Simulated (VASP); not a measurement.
# Li2Pd (P6/mmm) in VASP: notebook

One crystal, Li2Pd, is run at these levels: PBEsol; tasks: single point, relaxation of cell and atoms.

Program: VASP 6.6.1. These are calculated values, not measurements. Logs are shortened: lines on timing, memory, paths and dates and some standing lists are left out, and cuts for length are marked.

**1. Starting point**

The structure is hexagonal, space group P6/mmm (No. 191). Conventional cell: a = 4.201 Å, b = 4.201 Å, c = 2.662 Å, α = 90.00°, β = 90.00°, γ = 120.00°. Li (site symmetry -6m2) is surrounded by 5 Li at 2.43 to 2.66 Å and 6 Pd at 2.77 Å. Pd (site symmetry 6/mmm) is surrounded by 2 Pd at 2.66 Å and 12 Li at 2.77 Å.

**2. Single point, PBEsol**

The input, INCAR:

```
PREC = Accurate
ENCUT = 520
EDIFF = 1E-6
ISMEAR = 0
SIGMA = 0.1
LREAL = False
LASPH = True
NELM = 100
ALGO = Normal
ISIF = 2
LWAVE = False
LCHARG = False
GGA = PS
NBANDS = 15
```

The input, KPOINTS:

```
regular mesh
0
Gamma
  12 12 16
```

The input, POSCAR:

```
Li2Pd
1.0
    4.2006204714      0.0000000000      0.0000000000
   -2.1003102357      3.6378440399      0.0000000000
    0.0000000000      0.0000000000      2.6620106934
Li Pd
2 1
Direct
    0.3333333333      0.6666666667      0.5000000000
    0.6666666667      0.3333333333      0.5000000000
    0.0000000000      0.0000000000      0.0000000000
```

Potentials or basis: VASP PAW PBE potentials, release 64 (Li_sv, Pd).

Command:

```bash
$ cat potpaw_PBE.64/Li_sv/POTCAR potpaw_PBE.64/Pd/POTCAR > POTCAR
$ mpirun -np 1 vasp_std > vasp.out
```

OUTCAR:

```text
PREC = Accurate
   ENCUT = 520
   EDIFF = 1E-6
   ISMEAR = 0
   LREAL = False
   LASPH = True
   NELM = 100
   ISIF = 2
   GGA = PS

 ion  position               nearest neighbor table
   1  0.333  0.667  0.500-   2 2.43   2 2.43   2 2.43   3 2.77   3 2.77   3 2.77   3 2.77   3 2.77
                             3 2.77
   2  0.667  0.333  0.500-   1 2.43   1 2.43   1 2.43   3 2.77   3 2.77   3 2.77   3 2.77   3 2.77
                             3 2.77
   3  0.000  0.000  0.000-   1 2.77   2 2.77   1 2.77   2 2.77   2 2.77   2 2.77   1 2.77   1 2.77
                             2 2.77   2 2.77   1 2.77   1 2.77

  LATTYP: Found a hexagonal cell.
 ALAT       =     4.2006204714
 C/A-ratio  =     0.6337184498

  Lattice vectors:

 A1 = (   4.2006204714,   0.0000000000,   0.0000000000)
 A2 = (  -2.1003102357,   3.6378440399,   0.0000000000)
 A3 = (   0.0000000000,   0.0000000000,   2.6620106934)

Analysis of symmetry for initial positions (statically):
=====================================================================
 Subroutine PRICEL returns:
 Original cell was already a primitive cell.

 Routine SETGRP: Setting up the symmetry group for a
 hexagonal supercell.

 Subroutine GETGRP returns: Found 24 space group operations
 (whereof 24 operations were pure point group operations)
 out of a pool of 24 trial point group operations.

The static configuration has the point symmetry D_6h.

Analysis of symmetry for dynamics (positions and initial velocities):
=====================================================================
 Subroutine PRICEL returns:
 Original cell was already a primitive cell.

 Routine SETGRP: Setting up the symmetry group for a
 hexagonal supercell.

 Subroutine GETGRP returns: Found 24 space group operations
 (whereof 24 operations were pure point group operations)
 out of a pool of 24 trial point group operations.

The dynamic configuration has the point symmetry D_6h.

 Subroutine INISYM returns: Found 24 space group operations
 (whereof 24 operations are pure point group operations),
 and found     1 'primitive' translations

----------------------------------------------------------------------------------------

                                     Primitive cell

  volume of cell :      40.6787

  direct lattice vectors                    reciprocal lattice vectors
     4.200620471  0.000000000  0.000000000     0.238060069  0.137444045  0.000000000
    -2.100310236  3.637844040  0.000000000     0.000000000  0.274888090  0.000000000
     0.000000000  0.000000000  2.662010693     0.000000000  0.000000000  0.375655891

  length of vectors
[... 101 lines left out ...]
   IALGO  =     38    algorithm
   IMIX   =      4    mixing-type and parameters
     AMIX     =   0.40;   BMIX     =  1.00
     AMIX_MAG =   1.60;   BMIX_MAG =  1.00
  volume/ion in A,a.u.               =      13.56        91.50
  Fermi-wavevector in a.u.,A,eV,Ry     =   1.199478  2.266685 19.575357  1.438748
  Thomas-Fermi vector in A             =   2.335340
   LORBIT       =      0    0 simple, 1 ext, 2 COOP (PROOUT), +10 PAW based schemes
   GGA     = PS    functional components
   LHFCALC =     F    Hartree Fock is set to
   AEXX    =    0.0000 exact exchange contribution
   IVDW    =     0    specifies the selected vdW correction
   LEPSILON=     F    determine dielectric tensor
   LRPA    =     F    only Hartree local field effects (RPA)
 non-spin polarized calculation
 Gauss-broadening in eV      SIGMA  =   0.10
  energy-cutoff  :      520.00
  volume of cell :       40.68
 maximum number of plane-waves:      1113
 NGX is ok and might be reduce to    32
   NGX = 15   NGY = 15   NGZ =  9

 number of electron      15.9999982 magnetization

 Free energy of the ion-electron system (eV)
  ---------------------------------------------------
  ext. energy  EPLUGINS =         0.00000000
  ---------------------------------------------------
  free energy    TOTEN  =       -10.89604694 eV

  energy without entropy =      -10.89359383  energy(sigma->0) =      -10.89482038

 E-fermi :   4.7288     XC(G=0): -10.0860

 val. band max:        4.6899253803   @ k =   0.3333   0.0000   0.0000
 cond. band min:       4.7743143929   @ k =   0.4167   0.0000   0.1875
 fundamental gap:      0.0843890126
 Fermi energy:         4.7287685835

 k-point     1 :       0.0000    0.0000    0.0000
  band No.  band energies     occupation
      1     -40.4385      2.00000
      2     -40.3301      2.00000
      3      -0.5885      2.00000
      4       0.8405      2.00000
      5       1.6465      2.00000
      6       1.6465      2.00000
      7       3.6619      2.00000
      8       3.6619      2.00000
      9       8.8158      0.00000
     10       8.8158      0.00000
     11      10.2814      0.00000
     12      10.2814      0.00000
     13      13.8846      0.00000
     14      15.1822      0.00000
[... 401 lines left out ...]
      2     -40.3518      2.00000
      3       0.0761      2.00000
      4       1.1879      2.00000
      5       1.8589      2.00000
      6       2.2034      2.00000
      7       3.4161      2.00000
      8       3.4776      2.00000
      9       4.8780      0.03483
     10       6.2450      0.00000
     11      11.7668      0.00000
     12      14.7571      0.00000
     13      15.7820      0.00000
     14      17.2256      0.00000
     15      19.1948      0.00000

 [... further k-points ...]

------------------------ aborting loop because EDIFF is reached ----------------------------------------

  FORCE on cell =-STRESS in cart. coord.  units (eV):
  Direction    XX          YY          ZZ          XY          YZ          ZX
  --------------------------------------------------------------------------------------
  -------------------------------------------------------------------------------------
  Total       -0.0170693     -0.0170693     -0.0460866      0.0000000     -0.0000000      0.0000000
  in kB       -0.6722940     -0.6722940     -1.8151715      0.0000000     -0.0000000      0.0000000
  external PRESSURE =      -1.0532532 kB  Pullay stress =       0.0000000 kB

 VOLUME and BASIS-vectors are now :
 -----------------------------------------------------------------------------
  energy-cutoff  :      520.00
  volume of cell :       40.68
      direct lattice vectors                 reciprocal lattice vectors
     4.200620471  0.000000000  0.000000000     0.238060069  0.137444045  0.000000000
    -2.100310236  3.637844040  0.000000000     0.000000000  0.274888090  0.000000000
     0.000000000  0.000000000  2.662010693     0.000000000  0.000000000  0.375655891

 POSITION                                       TOTAL-FORCE (eV/Angst)
 -----------------------------------------------------------------------------------
     -0.00000      2.42523      1.33101        -0.000000      0.000000      0.000000
      2.10031      1.21261      1.33101         0.000000     -0.000000      0.000000
      0.00000      0.00000      0.00000        -0.000000      0.000000      0.000000
 -----------------------------------------------------------------------------------
    total drift:                                0.000000     -0.000000     -0.000000

  FREE ENERGIE OF THE ION-ELECTRON SYSTEM (eV)
  ---------------------------------------------------
  free  energy   TOTEN  =       -10.8960469350 eV

  energy  without entropy=      -10.8935938273  energy(sigma->0) =      -10.89482038
```

OSZICAR:

```text
N       E                     dE             d eps       ncg     rms          rms(c)
DAV:   1     0.772194843760E+02    0.77219E+02   -0.69904E+03  5130   0.109E+03
DAV:   2    -0.393913527670E+01   -0.81159E+02   -0.73412E+02  6082   0.242E+02
DAV:   3    -0.112595014298E+02   -0.73204E+01   -0.71801E+01  9715   0.489E+01
DAV:   4    -0.113585376999E+02   -0.99036E-01   -0.98894E-01  5810   0.800E+00
DAV:   5    -0.113600818280E+02   -0.15441E-02   -0.15441E-02  7400   0.768E-01    0.585E+00
DAV:   6    -0.110865314035E+02    0.27355E+00   -0.21844E+00  5655   0.144E+01    0.237E+00
DAV:   7    -0.109087769344E+02    0.17775E+00   -0.35938E-01  5536   0.593E+00    0.790E-01
DAV:   8    -0.108972666026E+02    0.11510E-01   -0.17239E-02  7476   0.855E-01    0.341E-01
DAV:   9    -0.108959810251E+02    0.12856E-02   -0.63807E-03  6610   0.702E-01    0.780E-02
DAV:  10    -0.108960512456E+02   -0.70221E-04   -0.16032E-04  6432   0.118E-01    0.232E-02
DAV:  11    -0.108960471473E+02    0.40983E-05   -0.31345E-05  6962   0.553E-02    0.259E-03
DAV:  12    -0.108960469350E+02    0.21227E-06   -0.50890E-07  5063   0.751E-03
   1 F= -.10896047E+02 E0= -.10894820E+02  d E =-.245311E-02
```

It took 36 s on 1 thread of AMD EPYC 9R45 (Zen 5), shared host; peak memory 0.2 GiB.

Results:

```
Free energy            : -10.8960 eV
Band gap on the k mesh : none (metal or under the smearing width)
```

Levels at points of the mesh, in eV from the Fermi level:
```tsv
k point	band 4	band 5	band 6	band 7	band 8	band 9	band 10	band 11	band 12	band 13
(0.00, 0.00, 0.00)	-3.89	-3.08	-3.08	-1.07	-1.07	4.09	4.09	5.55	5.55	9.16
(0.50, 0.00, 0.00)	-3.48	-2.28	-1.92	-1.79	-1.15	-1.08	0.70	7.10	12.43	12.74
(0.00, 0.00, 0.50)	-3.37	-3.27	-2.17	-2.17	0.81	1.89	6.67	6.67	7.35	10.69
(0.50, 0.00, 0.50)	-3.57	-2.62	-1.83	-1.14	0.67	1.38	4.01	6.99	7.20	7.42
```

Caveat: the cutoff is under 1.25 times the usual one of these potentials, so pressure, stress and relaxed cells hold a basis-set (Pulay) error; the PAW data sets were made with another functional, which shifts forces and pressure a little.

**3. Relaxation of cell and atoms, PBEsol**

This run uses another cell than the first one, of 14.02 Å³/atom, 1.034 times its volume.

The input, INCAR:

```
ALGO = Normal ; EDIFF = 1E-6
EDIFFG = -0.005 ; ENCUT = 600
GGA = PS ; IBRION = 2
ISIF = 3 ; ISMEAR = 0
LASPH = True ; LCHARG = False
LREAL = False ; LWAVE = False
NELM = 100 ; NSW = 100
PREC = Accurate ; SIGMA = 0.1
```

The input, KPOINTS:

```
k-points
0
Gamma
  12 12 16
```

The input, POSCAR:

```
Li2Pd
1.0
    4.2220000000      0.0000000000      0.0000000000
   -2.1110000000      3.6563592548      0.0000000000
    0.0000000000      0.0000000000      2.7240000000
Li Pd
2 1
Direct
    0.3333333333      0.6666666667      0.5000000000
    0.6666666667      0.3333333333      0.5000000000
    0.0000000000      0.0000000000      0.0000000000
```

Potentials or basis: VASP PAW PBE potentials, release 64 (Li_sv, Pd).

Command:

```bash
$ cat potpaw_PBE.64/Li_sv/POTCAR potpaw_PBE.64/Pd/POTCAR > POTCAR
$ mpirun -np 1 vasp_std > vasp.out
```

Wall time 2.5 min (1 thread of AMD EPYC 9R45 (Zen 5), shared host); peak memory 0.24 GiB.

The run converged. Its results:

* Free energy: -10.9002 eV
* Relaxed volume: 13.52 Å³/atom
* Relaxed cell: a = 4.197 Å, b = 4.197 Å, c = 2.659 Å, α = 90.00°, β = 90.00°, γ = 120.00°
* Space group after relaxing (to 0.05 Å): P6/mmm (No. 191)
* Energy gained by relaxing: 5.3 meV/atom
* Ionic steps: 7
* Pressure after relaxing: 0.0 GPa
* Band gap on the k mesh: none (metal or under the smearing width)

The path:
| step | energy change (eV) | largest force (eV/Å) | pressure (GPa) | volume (Å³) |
| --- | --- | --- | --- | --- |
| 1 | 0.0000 | 0.0000 | -2.21 | 42.05 |
| 2 | -0.0149 | 0.0000 | -0.56 | 40.88 |
| 3 | -0.0159 | 0.0000 | 0.06 | 40.52 |
| 4 | -0.0159 | 0.0000 | 0.00 | 40.55 |
| 5 | -0.0159 | 0.0000 | -0.02 | 40.57 |
| 6 | -0.0159 | 0.0000 | -0.03 | 40.58 |
| 7 | -0.0159 | 0.0000 | -0.02 | 40.56 |

Final structure:
```xyz
3
Lattice="4.1970 0.0000 0.0000 -2.0985 3.6347 0.0000 0.0000 0.0000 2.6590" Properties=species:S:1:pos:R:3 pbc="T T T"
Li    0.0000    2.4231    1.3295
Li    2.0985    1.2116    1.3295
Pd   -2.0985    3.6347    2.6590
```

Levels at points of the mesh, in eV from the Fermi level:
| k point | band 4 | band 5 | band 6 | band 7 | band 8 | band 9 | band 10 | band 11 | band 12 |
| --- | --- | --- | --- | --- | --- | --- | --- | --- | --- |
| (0.00, 0.00, 0.00) | -3.90 | -3.09 | -3.09 | -1.07 | -1.07 | 4.09 | 4.09 | 5.56 | 5.56 |
| (0.50, 0.00, 0.00) | -3.49 | -2.29 | -1.92 | -1.79 | -1.15 | -1.08 | 0.70 | 7.12 | 12.44 |
| (0.00, 0.00, 0.50) | -3.38 | -3.28 | -2.18 | -2.18 | 0.82 | 1.90 | 6.68 | 6.68 | 7.36 |
| (0.50, 0.00, 0.50) | -3.58 | -2.63 | -1.84 | -1.14 | 0.67 | 1.38 | 4.02 | 7.01 | 7.21 |

Caveat: the cutoff is under 1.25 times the usual one of these potentials, so pressure, stress and relaxed cells hold a basis-set (Pulay) error; the PAW data sets were made with another functional, which shifts forces and pressure a little.

**4. Single point, PBEsol (cell and atoms relaxed tightly for response)**

The input, INCAR:

```
SYSTEM = Li2Pd
PREC = Accurate ; ENCUT = 520
EDIFF = 1E-7 ; ISMEAR = -1
SIGMA = 0.15 ; LREAL = .False.
LASPH = .True. ; NELM = 100
ALGO = Normal ; ISIF = 2
LWAVE = .False. ; LCHARG = .True.
GGA = PS ; LELF = .True.
LVHAR = .True. ; NBANDS = 15
```

The input, KPOINTS:

```
Automatic mesh
0
Gamma
  12 12 16
  0 0 0
```

The input, POSCAR:

```
Li2Pd
1.0
    4.2026066465      0.0000000000      0.0000000000
   -2.1013033232      3.6395641180      0.0000000000
    0.0000000000      0.0000000000      2.6638097588
Li Pd
2 1
Direct
    0.3333333333      0.6666666667      0.5000000000
    0.6666666667      0.3333333333      0.5000000000
    0.0000000000      0.0000000000      0.0000000000
```

Command:

```bash
$ cat potpaw_PBE.64/Li_sv/POTCAR potpaw_PBE.64/Pd/POTCAR > POTCAR
$ mpirun -np 1 vasp_std > vasp.out
```

It took 34 s on 1 thread of AMD EPYC 9R45 (Zen 5), shared host; peak memory 0.2 GiB.

It converged, with:

- Free energy: -10.9190 eV
- Band gap on the k mesh: none (metal or under the smearing width)

Levels at points of the mesh, in eV from the Fermi level:
```
           k point  band 6  band 7  band 8  band 9  band 10  band 11
(0.00, 0.00, 0.00)   -3.06   -1.05   -1.05    4.10     4.10     5.57
(0.50, 0.00, 0.00)   -1.89   -1.76   -1.13   -1.06     0.72     7.12
(0.00, 0.00, 0.50)   -2.15   -2.15    0.83    1.90     6.69     6.69
(0.50, 0.00, 0.50)   -1.81   -1.12    0.69    1.39     4.02     7.00
```

Caveat: the cutoff is under 1.25 times the usual one of these potentials, so pressure, stress and relaxed cells hold a basis-set (Pulay) error; the PAW data sets were made with another functional, which shifts forces and pressure a little.

**5. The runs side by side**

| task | cell | cutoff (eV) | smearing | gap on the mesh (eV) |
| --- | --- | --- | --- | --- |
| single point | P6/mmm, 13.56 Å³/atom | 520 | gaussian 0.1 eV | none |
| relaxation of cell and atoms | relaxed | 600 | gaussian 0.1 eV | none |
| single point | cell and atoms relaxed tightly for response | 520 | fermi-dirac 0.15 eV | none |

Alike in all rows: level PBEsol; potentials or basis VASP PAW PBE potentials, release 64 (Li_sv, Pd); no spin polarisation; k mesh 12 × 12 × 16.

Caveats: the cutoff is under 1.25 times the usual one of these potentials, so pressure, stress and relaxed cells hold a basis-set (Pulay) error; the PAW data sets were made with another functional, which shifts forces and pressure a little.

Total energies depend on the potentials used, so only differences within one code and one set of settings carry meaning.
